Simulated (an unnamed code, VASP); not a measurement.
# AlN: VASP beside the unnamed code

Aim: how closely do two programs agree when they are given the same cell, functional and k mesh? The structure shown comes from an earlier run, which isn't shown and may have moved the atoms alone.

Main program and level: unnamed code; plane waves, with VASP 6.6.1 beside it; LDA.

## Step 1: Set-up

The structure is hexagonal, space group P6_3mc (No. 186). Conventional cell: a = 3.032 Å, b = 3.032 Å, c = 4.832 Å, α = 90.00°, β = 90.00°, γ = 120.00°. Nearest to Al lie 4 N at 1.84 to 1.85 Å. Nearest to N lie 4 Al at 1.84 to 1.85 Å. Farther neighbours and most contacts between anions are not listed.

## Step 2: unnamed code: elastic constants, LDA

Unnamed-code runs on norm-conserving files, of PseudoDojo where its log says so.

Elastic constants are differences of stresses under small strains, so they test the stress and the mesh.

The input, input.yaml:

```yaml
crystal:
  lattice:
    - [3.0316417906, 0.0, 0.0]
    - [-1.5158208951, 2.625478806, 0.0]
    - [0.0, 0.0, 4.8317765391]
  atoms:
    - { symbol: Al, position: [0.3333333333, 0.6666666667, -0.0016077368] }
    - { symbol: Al, position: [0.6666666667, 0.3333333333, 0.4983922632] }
    - { symbol: "N", position: [0.3333333333, 0.6666666667, 0.3816077368] }
    - { symbol: "N", position: [0.6666666667, 0.3333333333, 0.8816077368] }
kpoints:
  mp_grid: { grid: [9, 9, 4] }
hamiltonian:
  xc: lda
  pseudopotentials: { kind: nc, accuracy: standard }
scf:
  occupations: { method: fixed }
output:
  forces: true
  stress: true
  eigenvalues: true
basis:
  ecutwfc: 1387.781
elastic:
  mode: relaxed_ion
```

Launch:

```bash
dft run input.yaml --threads 4 --pin off --max-ram 16384MiB --backend cpu --events-out ev --progress --plain --runs-dir out
```

Numbers of over 12 decimals in the logs are rounded to 6 here.

Log:

```text
Engine: dft, aarch64-unknown-linux-gnu
Pseudopotentials: kind: nc
Pseudopotential: Al, nc, valence charge 3, recommended cutoff 598.650497 eV (normal), Al.nc.paw (PseudoDojo's, or run here from an input of PseudoDojo's; its table is named by hamiltonian.pseudopotentials.accuracy)
Pseudopotential: N, nc, valence charge 5, recommended cutoff 1142.878222 eV (normal), N.nc.paw (PseudoDojo's, or run here from an input of PseudoDojo's; its table is named by hamiltonian.pseudopotentials.accuracy)
Functional definition: SPW92
  exchange = slater_x
  correlation = pw_c
Crystal: 4 atoms, lattice volume = 38.459 Å³
Basis set: ecut = 1387.781 eV, 4547 PW (Γ)
Bands: 12, of which v1, the nominal top of the filled ones, is band 8 counted from 1 (7 counted from 0)
Symmetry: 12 space group operations
Space group: P63mc (ITA 186), of the structure as read, at distance tolerance 3.4e-5 Å
k-points: 36 of 324 (time reversal used)
Non-local potential: Al, projectors of the file, l = 0: 2, l = 1: 2, l = 2: 2
Non-local potential: N, projectors of the file, l = 0: 2, l = 1: 2
Initial density: superposition of atomic densities (chi_scale 0.1, normalization cell, long waves kept (reshape's long-wave potential 0.00 eV rms))
Initial wavefunctions: pseudopotential atomic-orbital guess
Functional: x = slater, c = lda
SCF iter   1: F=—  HF=-702.395329 eV  |F-HF|=—  |Δ(HF+E_count)|=         —  Δρ=1.60e-1  dr2=1.11e1  ethr=3.10e-3  ⟨swp⟩=5.0  Hψ=2484  notcnv=0  defer=70
preconditioner: auto → none  [insulator: Δε(μ)=6.469 eV  Ē_g=15.009 eV  n_scr=2 (ndim 8)  ℏωp=24.0 eV  f_vac=0.000  ε∞_Penn≈3.5]
SCF iter   2: F=—  HF=-699.289358 eV  |F-HF|=—  |Δ(HF+E_count)|=    3.11e0  Δρ=7.51e-2  dr2=1.22e0  ethr=3.10e-3  ⟨swp⟩=4.4  Hψ=1535  notcnv=0  defer=70
SCF iter   3: F=—  HF=-698.934265 eV  |F-HF|=—  |Δ(HF+E_count)|=   3.55e-1  Δρ=2.18e-2  dr2=8.90e-2  ethr=3.10e-3  ⟨swp⟩=2.4  Hψ=1032  notcnv=0  defer=72
SCF iter   4: F=—  HF=-698.912402 eV  |F-HF|=—  |Δ(HF+E_count)|=   2.19e-2  Δρ=1.01e-3  dr2=1.22e-4  ethr=5.56e-4  ⟨swp⟩=2.0  Hψ=501  notcnv=0  defer=72
SCF iter   5: F=—  HF=-698.912353 eV  |F-HF|=—  |Δ(HF+E_count)|=   4.98e-5  Δρ=1.42e-4  dr2=2.94e-6  ethr=7.61e-7  ⟨swp⟩=2.0  Hψ=724  notcnv=0  defer=72
SCF iter   6: F=—  HF=-698.912352 eV  |F-HF|=—  |Δ(HF+E_count)|=   1.18e-7  Δρ=1.35e-5  dr2=2.85e-8  ethr=1.84e-8  ⟨swp⟩=2.6  Hψ=691  notcnv=0  defer=32
SCF iter   7: F=—  HF=-698.912367 eV  |F-HF|=—  |Δ(HF+E_count)|=   1.42e-5  Δρ=1.51e-6  dr2=5.49e-10  ethr=1.78e-10  ⟨swp⟩=2.7  Hψ=734  notcnv=0
SCF iter   8: F=—  HF=-698.912367 eV  |F-HF|=—  |Δ(HF+E_count)|=  2.13e-10  Δρ=2.59e-7  dr2=6.47e-12  ethr=3.43e-12  ⟨swp⟩=2.1  Hψ=699  notcnv=0
SCF iter   9: F=—  HF=-698.912367 eV  |F-HF|=—  |Δ(HF+E_count)|=  2.27e-13  Δρ=4.45e-8  dr2=1.49e-13  ethr=4.04e-14 (applied; sched 1.00e-12)  ⟨swp⟩=2.4  Hψ=719  notcnv=0
SCF iter  10: F=-698.912367 eV  HF=-698.912367 eV  |F-HF|=1.14e-13  |Δ(HF+E_count)|=  2.27e-13  Δρ=8.97e-10  dr2=1.09e-16  ethr=1.00e-12  ⟨swp⟩=6.0  Hψ=2426  notcnv=0
SCF 1 converged in 10 iterations: F = -698.912367 eV  dr2 = 1.09e-16
relax step   1: F+E_penalty+E_count = -698.91236669 eV  Δ(F+E_penalty+E_count) = +0.000e0 eV  max|allowed force component| = 5.232e-5 eV/Å  Δτ_max = 0.0000 Å  (10 SCF iters, accepted)
[...]
relax step   2: F+E_penalty+E_count = -698.91212376 eV  Δ(F+E_penalty+E_count) = -4.493e-5 eV  max|allowed force component| = 2.286e-4 eV/Å  Δτ_max = 0.0008 Å  (8 SCF iters, accepted)
[...]
relax step   3: F+E_penalty+E_count = -698.91212376 eV  Δ(F+E_penalty+E_count) = -2.365e-9 eV  max|allowed force component| = 1.281e-4 eV/Å  Δτ_max = 0.0000 Å  (6 SCF iters, accepted)
[...]
relax step   4: F+E_penalty+E_count = -698.91212377 eV  Δ(F+E_penalty+E_count) = -1.519e-9 eV  max|allowed force component| = 9.090e-7 eV/Å  Δτ_max = 0.0000 Å  (6 SCF iters, accepted)
iter 1 solved again at ethr=1.00e-12 eV; its pass at ethr=3.10e-3 eV (dr2=1.52e-12 eV) is discarded
SCF iter   1: F=—  HF=-698.912124 eV  |F-HF|=—  |Δ(HF+E_count)|=         —  Δρ=7.08e-9  dr2=5.71e-15  ethr=1.00e-12  ⟨swp⟩=2.1  Hψ=6843  notcnv=0
SCF iter   2: F=-698.912124 eV  HF=-698.912124 eV  |F-HF|=2.27e-13  |Δ(HF+E_count)|=  1.14e-13  Δρ=3.44e-9  dr2=1.24e-15  ethr=1.00e-12  ⟨swp⟩=4.5  Hψ=3877  notcnv=0
SCF 55 converged in 2 iterations: F = -698.912124 eV  dr2 = 1.24e-15
SCF converged after 8 iterations
Free energy (F): -698.912367 eV
Harris-Foulkes:  -698.912367 eV  (|F-HF|=3.41e-13)
Internal energy: -698.912367 eV  (E = F + TS)
E sigma→0 (E₀):  -698.912367 eV
Fermi energy:    7.765594 eV
--- Per-component energies (eV) ---
  E_band       = 37.446212
  E_kinetic    = 455.999725
  E_local      = -421.477599  (includes V_loc(G=0)·N_el)
  E_nonlocal   = -39.460164
  E_hartree    = 148.555495
  E_xc         = -234.196972
  E_vxc        = -254.726736  (∫ρ·V_xc dr)
  E_ewald      = -608.332852
  E_smearing   = -0.000000  (= −TS)
  E_closure    = 0.000000  (closes the sum)
  Σ components = -698.912367   (vs F -698.912367, Δ=0.00e0)
--- Forces (eV/Å), atoms counted from 1 ---
  atom   1  Al     0.00000000     0.00000000     0.00003876
  atom   2  Al    -0.00000000     0.00000000     0.00003876
  atom   3  N     -0.00000000     0.00000000    -0.00003876
  atom   4  N      0.00000000     0.00000000    -0.00003876
  max |Σ_I F_I| component: 1.60e-8 eV/Å
--- Stress (GPa, compression-positive) ---
       12.532896       0.000000      -0.000000
        0.000000      12.532896      -0.000000
       -0.000000      -0.000000      12.533527
  P = ⅓ Tr σ = 12.5331 GPa (125.331 kbar)
--- Band table (eV; the first three rows and the last of 36) ---
  k-point 0: bands = [... 4 lower, 6.7832, 7.4733, 7.4733, 7.7656, 12.7206, 14.9727, 18.9137, 19.2570]
  k-point 1: bands = [... 4 lower, 6.8791, 6.8791, 7.3670, 7.3670, 13.6206, 15.1215, 18.5551, 19.2177]
  k-point 2: bands = [... 4 lower, 7.1178, 7.1178, 7.1178, 7.1178, 14.8718, 14.8718, 18.5800, 18.5800]
  k-point 35: bands = [... 4 lower, 3.5062, 3.5062, 6.9280, 6.9280, 15.3381, 15.3381, 15.9577, 15.9577]
--- Elastic constants: 3 strain directions × 4 members + reference (group order 12) ---
  dense FFT box of the reference and of every strained cell: 40×40×60
  strains applied: 11, 33, 23; error gains: componentwise 1.00 (the most a stress slope's error grows in a printed constant), spectral 1.41 (1 for all six strains in a standard setting)
  reference relaxed by the batch: 2 steps; max|allowed force component| 5.23e-5 eV/Å at the deck's positions, 3.88e-5 at the last accepted step, 3.88e-5 by the solve of record
  largest displacement 4.4e-7 Å; the constants are those of the deck's cell at these positions:
  atoms:
    - { symbol: Al, position: [0.333333, 0.666667, -0.00160764] }
    - { symbol: Al, position: [0.666667, 0.333333, 0.498392] }
    - { symbol: N, position: [0.333333, 0.666667, 0.381608] }
    - { symbol: N, position: [0.666667, 0.333333, 0.881608] }
  C = ∂σ_k/∂η_j (tension-positive GPa; Voigt order 11 22 33 23 13 12):
       448.117    192.314    158.153     -0.000     -0.000     -0.000
       192.314    448.117    158.153     -0.000     -0.000      0.000
       158.157    158.157    405.031     -0.000     -0.000     -0.000
         0.000     -0.000     -0.000    121.078     -0.000     -0.000
        -0.000      0.000      0.000      0.000    121.078     -0.000
         0.000     -0.000     -0.000     -0.000     -0.000    127.901
  reference stress σ⁰ (GPa):    -12.533    -12.533    -12.534      0.000      0.000     -0.000
  C* (energy form; C + prestress term) asymmetry max|C*_kj − C*_jk| = 3.122e-3 GPa — a small one proves nothing (zero by symmetry where the batch's group is 432, −43m or m−3m); a large one is finite-difference/SCF noise where every solve meets its electron count
  moduli (Voigt/Reuss/Hill, GPa): K = 257.61/255.99/256.80   G = 126.85/126.46/126.66   E = 326.32   ν = 0.288
  mechanically stable: yes (min eigenvalue of sym C = 121.08 GPa)
  strain η (Voigt 11):  stress-route row diagonal C_11 = 448.12 GPa, energy-path curvature d²(F+E_count+ΔE)/dδ²/Ω₀ = 448.11 GPa
    cells at ±δ against ±2δ: C11 448.12 and 448.14 GPa, apart by 0.00 % of the column's largest entry
         δ    σ_11 (GPa)             F (eV)   n_scf  n_hpsi   n_pw
    -4.000e-3     -14.3412        -698.8994691       2    9113   4522   relax 5 steps, max|allowed force component| 1.12e-5 eV/Å
    -2.000e-3     -13.4329        -698.9061356       2    9137   4531   relax 4 steps, max|allowed force component| 3.17e-6 eV/Å
     2.000e-3     -11.6405        -698.9181700       2    9132   4563   relax 3 steps, max|allowed force component| 4.40e-7 eV/Å
     4.000e-3     -10.7560        -698.9235456       2    9122   4579   relax 3 steps, max|allowed force component| 4.13e-6 eV/Å
  strain η (Voigt 33):  stress-route row diagonal C_33 = 405.03 GPa, energy-path curvature d²(F+E_count+ΔE)/dδ²/Ω₀ = 405.02 GPa
    cells at ±δ against ±2δ: C33 405.01 and 404.93 GPa, apart by 0.02 % of the column's largest entry
         δ    σ_33 (GPa)             F (eV)   n_scf  n_hpsi   n_pw
    -4.000e-3     -14.1477        -698.8995580       2    4379   4523   relax 3 steps, max|allowed force component| 1.92e-5 eV/Å
    -2.000e-3     -13.3424        -698.9061571       2    4398   4528   relax 3 steps, max|allowed force component| 1.04e-6 eV/Å
     2.000e-3     -11.7224        -698.9181896       2    4459   4571   relax 3 steps, max|allowed force component| 2.24e-6 eV/Å
     4.000e-3     -10.9083        -698.9236216       2    4428   4571   relax 3 steps, max|allowed force component| 1.28e-5 eV/Å
  strain η (Voigt 23):  stress-route row diagonal C_44 = 121.08 GPa, energy-path curvature d²(F+E_count+ΔE)/dδ²/Ω₀ = 127.34 GPa
    cells at ±δ against ±2δ: C44 121.08 and 121.07 GPa, apart by 0.00 % of the column's largest entry
         δ    σ_23 (GPa)             F (eV)   n_scf  n_hpsi   n_pw
    -4.000e-3      -0.4843        -698.9121238       2   11717   4545   relax 4 steps, max|allowed force component| 2.83e-5 eV/Å
    -2.000e-3      -0.2422        -698.9123064       2   12059   4543   relax 2 steps, max|allowed force component| 3.35e-5 eV/Å
     2.000e-3       0.2422        -698.9123064       2   11574   4543   relax 3 steps, max|allowed force component| 3.65e-5 eV/Å
     4.000e-3       0.4843        -698.9121238       2   11559   4545   relax 4 steps, max|allowed force component| 9.09e-7 eV/Å
```

The job ended after 2 min (4 threads of Arm Neoverse V2, shared host; peak memory 0.49 GiB).

(Continued in part 2 of 2.)

[Lines on the potential files, build, host, timing and source positions are cut from VASP's logs without a mark.]

[Logs are printed without paths, hosts, clocks, repeated set-up lines and the standing remarks that a program may print on its own settings, such as how far it seeks lower states.]

[Hosts, paths, dates, database ids (printed as entryN), source tags and the programs' standing remarks are cut or masked in the printed files.]

[VASP runs that did not converge can be left out without a line of their own.]
